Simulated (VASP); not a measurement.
Here is a VASP 6.6.1 calculation.

File INCAR:

```
  ALGO = Fast
  EDIFF = 1E-7
  ENCUT = 520
  GGA = PE
  ISIF = 2
  ISMEAR = 0
  LASPH = T
  LCHARG = T
  LELF = T
  LREAL = F
  LVHAR = T
  LWAVE = F
  NBANDS = 42
  NELM = 60
  PREC = Accurate
  SIGMA = 0.1
```

KPOINTS

```
k-points
0
Gamma
  2 2 2
```

Contents of POSCAR:

```
Sr3Si8
1.0
    6.5825150000      0.0000000000      0.0000000000
    0.0000000000      6.5825150000      0.0000000000
    0.0000000000      0.0000000000      6.5825150000
Si Sr
8 3
Direct
    0.0814485041      0.0773240927      0.0811985996
    0.1707005605      0.8294215813      0.3291345329
    0.4196784967      0.9179116189      0.5822466033
    0.3313918768      0.1710502749      0.8312752800
    0.5793496863      0.4189690415      0.9204024602
    0.6728466247      0.6689001088      0.6703949782
    0.9207170815      0.5794264046      0.4224939860
    0.8323803288      0.3304062353      0.1694224776
    0.3690417720      0.3812004986      0.3758086385
    0.8831592484      0.1241826262      0.6329229785
   -0.3739872982      0.8671077848      1.1187872720
```

Potentials or basis: VASP PAW PBE potentials, release 64 (Si, Sr_sv).

Command:

```sh
$ cat potpaw_PBE.64/Si/POTCAR potpaw_PBE.64/Sr_sv/POTCAR > POTCAR
$ mpirun -np 1 vasp_std > vasp.out
```

Problem. Estimate the largest force.

Solution. 0.005 eV/Å.

Problem. Predict the pressure.

Solution. -1.5 GPa.

Stress tensor (GPa, compression positive):
```
-1.46  0.34 -0.34
 0.34 -1.45 -0.34
-0.34 -0.34 -1.46
```

Caveat: the k mesh is coarse (spacing up to 0.48 Å⁻¹), so the values aren't converged.

The PBE single point behind this (11 atoms in its input) took 2.5 min on one MPI rank of AMD EPYC 9R45 (Zen 5). The host was shared with other jobs, which can slow a run.
